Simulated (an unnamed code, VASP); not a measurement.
# Cross-check of H between VASP and the unnamed code, part 2 of 2

One calculation is typed for both programs; each brings its own data sets. How far apart do they land? The two relaxations start from unlike cells of this crystal (the structure described is the unnamed code's start), so only their ends are compared.

VASP 6.6.1 and the unnamed code.

So far: The starting structure; the unnamed code: relaxation of cell and atoms, PBEsol, pair 1; VASP: relaxation of cell and atoms, PBEsol, pair 1; Comparison.

## (5) VASP: relaxation of cell and atoms, PBEsol, pair 2

Level of this step: PBEsol; plane waves and PAW (H) (VASP).

The relaxed volume is the usual yardstick between codes: in a stiff, nearly cubic crystal its relative difference is about their pressure difference at one cell divided by the bulk modulus. Its start cell is another than that of the pair before, and may be another structure of the material.

File INCAR:

```
SYSTEM = H
PREC = Accurate
ENCUT = 500
EDIFF = 1E-07
NELM = 120
ISMEAR = 1
SIGMA = 0.15
LREAL = .FALSE.
ALGO = Normal
GGA = PS
NBANDS = 7
LORBIT = 11
LWAVE = .FALSE.
LCHARG = .FALSE.
ISIF = 3
IBRION = 2
NSW = 80
EDIFFG = -0.005
LASPH = .TRUE.
GGA_COMPAT = .FALSE.
NELMIN = 4
```

File POSCAR:

```
H
1.0
    0.0000000000      0.0000000000     -0.9940354132
   -2.6380713102     -2.6912934215      0.0000000000
   -2.6380713102      2.6912934215      0.0000000000
H
2
Direct
    0.5000005033      0.5278188436      0.5278188436
    0.5000005033      0.9721811564      0.9721811564
```

File KPOINTS:

```
Automatic mesh
0
Gamma
36 10 10
0 0 0
```

PAW data sets: H (PBE family, release 64).

Launch:

```sh
$ mpirun -np 1 vasp_std
```

Numbers of over 12 decimals in the logs are rounded to 6 here.

The log of the run:

```text
[banner, memory and clock lines left out]
running    1 mpi-ranks, on    1 nodes
[...]
[... a notice as in an earlier step ...]

 LDA part: xc-table for (Slater+PW92), standard interpolation
 POSCAR, INCAR and KPOINTS ok, starting setup
[...]
entering main loop
       N       E                     dE             d eps       ncg     rms          rms(c)
DAV:   1    -0.531639176250E+01   -0.53164E+01   -0.86073E+02  8400   0.226E+02
DAV:   2    -0.604373707926E+01   -0.72735E+00   -0.71411E+00 11242   0.150E+01
DAV:   3    -0.604660040319E+01   -0.28633E-02   -0.28631E-02 10031   0.968E-01
DAV:   4    -0.604660209153E+01   -0.16883E-05   -0.16882E-05 12964   0.256E-02
[...]
DAV:   9    -0.588760010128E+01   -0.27152E-04   -0.18541E-05 11816   0.246E-02    0.632E-03
DAV:  10    -0.588760908743E+01   -0.89861E-05   -0.99675E-06  9688   0.170E-02    0.529E-04
DAV:  11    -0.588760910760E+01   -0.20170E-07   -0.44946E-08 11256   0.126E-03
   1 F= -.58876091E+01 E0= -.58876581E+01  d E =-.588761E+01
[...]
N       E                     dE             d eps       ncg     rms          rms(c)
DAV:   1    -0.588761458411E+01   -0.54967E-05   -0.50312E-05  9982   0.371E-02    0.191E-03
DAV:   2    -0.588761460417E+01   -0.20060E-07   -0.19725E-07  9317   0.286E-03    0.116E-03
DAV:   3    -0.588761461521E+01   -0.11034E-07   -0.47140E-08  9457   0.731E-04    0.109E-04
DAV:   4    -0.588761461540E+01   -0.19739E-09   -0.80154E-10  4305   0.184E-04
   2 F= -.58876146E+01 E0= -.58876633E+01  d E =-.550781E-05
 trial-energy change:   -0.000006  1 .order   -0.000005   -0.000006   -0.000005
 step:   3.6034(harm=  3.6034)  dis= 0.00076  next Energy=    -5.887621 (dE=-0.115E-04)
 reached required accuracy - stopping structural energy minimisation
```

Parts of OUTCAR (step 5):

```text
  Total       -0.0086011      0.0023554     -0.0034978      0.0000000      0.0000000      0.0000000
  in kB       -0.9766992      0.2674613     -0.3971916      0.0000000      0.0000000      0.0000000
  external PRESSURE =      -0.3688099 kB  Pullay stress =       0.0000000 kB

 POSITION                                       TOTAL-FORCE (eV/Angst)
 -----------------------------------------------------------------------------------
     -2.78406      0.00000     -0.49689         0.004289      0.000000      0.000000
     -5.12851      0.00000     -0.49689        -0.004289      0.000000      0.000000
 -----------------------------------------------------------------------------------
    total drift:                               -0.000001      0.000000      0.000008

  FREE ENERGIE OF THE ION-ELECTRON SYSTEM (eV)
  ---------------------------------------------------
  free  energy   TOTEN  =        -5.8876146154 eV

  energy  without entropy=       -5.8877607881  energy(sigma->0) =       -5.88766334

[... 1 part as in an earlier step ...]

[... 3 further parts left out ...]
[key lines of the parts left out:]
E-fermi :  -1.6257
```

## (6) the unnamed code: relaxation of cell and atoms, PBEsol, pair 2

Its own start cell and the same functional, mesh and smearing now go to the unnamed code, which takes its cutoff from its data sets.

The two relaxations start from unlike cells of this crystal, so only their ends are compared.

File input.yaml:

```yaml
crystal:
  lattice:
    - [0.0, 0.0, -0.993505422]
    - [-2.7142933869, -2.7142933869, 0.0]
    - [-2.7142933869, 2.7142933869, 0.0]
  atoms:
    - { symbol: H, position: [0.5, 0.5257894008, 0.5257894008] }
    - { symbol: H, position: [0.5, -0.0257894008, -0.0257894008] }
kpoints:
  mp_grid: { grid: [36, 10, 10] }
hamiltonian:
  xc: pbesol
  pseudopotentials: { kind: nc }
scf:
  occupations: { method: methfessel_paxton, width: 0.15 }
output:
  forces: true
  stress: true
  eigenvalues: true
relax:
  adjacent_minimum: "off"
  f_tol: 0.002
  max_steps: 120
  cell: { stress_tol: 0.03 }
```

Launch:

```sh
$ dft run input.yaml --threads 4 --pin off --max-ram 7168MiB --backend cpu --events-out ev --progress --plain --runs-dir out
```

The log of the run:

```text
[...]
Crystal: 2 atoms, lattice volume = 14.639 Å³
Basis set: ecut = 979.609905 eV, 1025 PW (Γ), exchange–correlation on 24×80×80 points (8 copies of the dense FFT grid, shifted against one another)
Bands: 5, of which v1, the nominal top of the filled ones, is band 1 counted from 1 (0 counted from 0)
Symmetry: 8 space group operations
[...]
k-points: 589 of 3600
[...]
P = ⅓ Tr σ = 0.0020 GPa (0.020 kbar)
--- Band table (eV; the first three rows and the last of 589) ---
[...]
--- Relaxed structure (13 steps of the walk, 12 accepted, 2 SCFs on fresh bases) ---
[...]
cell:  # Å, volume = 15.4618 Å³
    - [0.0, 0.0, -0.994084]
    - [-2.684469, -2.897005, 0.0]
    - [-2.684469, 2.897005, 0.0]
  atoms:
    - { symbol: H, position: [0.5, 0.531612, 0.531612] }
    - { symbol: H, position: [0.5, -0.031612, -0.031612] }
[key lines of the parts left out:]
SCF converged after 3 iterations
Free energy (F): -30.589987 eV
Fermi energy:    -1.499962 eV
```

The job ended after 36 s (4 threads of Arm Neoverse V1, shared host; peak memory 0.46 GiB).

## (7) Differences

The two programs side by side:

| quantity | unnamed code | VASP | difference |
| --- | --- | --- | --- |
| volume (Å³) | 15.46 | 14.11 | +9.59 % |
| edge a after relaxation, in the typed setting (Å) | 0.994 | 0.994 | +0.03 % |
| edge b after relaxation, in the typed setting (Å) | 3.950 | 3.768 | +4.81 % |

## (8) Outcome

```
difference in volume (relaxation of cell and atoms, PBEsol, pair 1) : 9.9 %
difference in volume (relaxation of cell and atoms, PBEsol, pair 2) : 9.6 %
```

In words: The difference in volume is 9.9 % (relaxation of cell and atoms, PBEsol, pair 1), beyond the 1.2 % picked in this series as the mark of a large difference, as far as the stopping tolerances let one tell. The two walks of the relaxation of cell and atoms, PBEsol, pair 1 pair probably ended in different structures or states, so their differences don't measure the programs' agreement. What causes the difference of the relaxation of cell and atoms, PBEsol, pair 1 pair stays open here. The two walks of the relaxation of cell and atoms, PBEsol, pair 2 pair probably ended in different structures or states, so their differences don't measure the programs' agreement. What causes the difference of the relaxation of cell and atoms, PBEsol, pair 2 pair stays open here. Such differences can come from data sets, numerical settings and the points named under the comparisons, not from the functional's error against experiment.

[Lines on the potential files, build, host, timing and source positions are cut from VASP's logs without a mark.]

[Logs are printed without paths, hosts, clocks, repeated set-up lines and the standing remarks that a program may print on its own settings, such as how far it seeks lower states.]

[Hosts, paths, dates, database ids (printed as entryN), source tags and the programs' standing remarks are cut or masked in the printed files.]

[VASP runs that did not converge can be left out without a line of their own.]
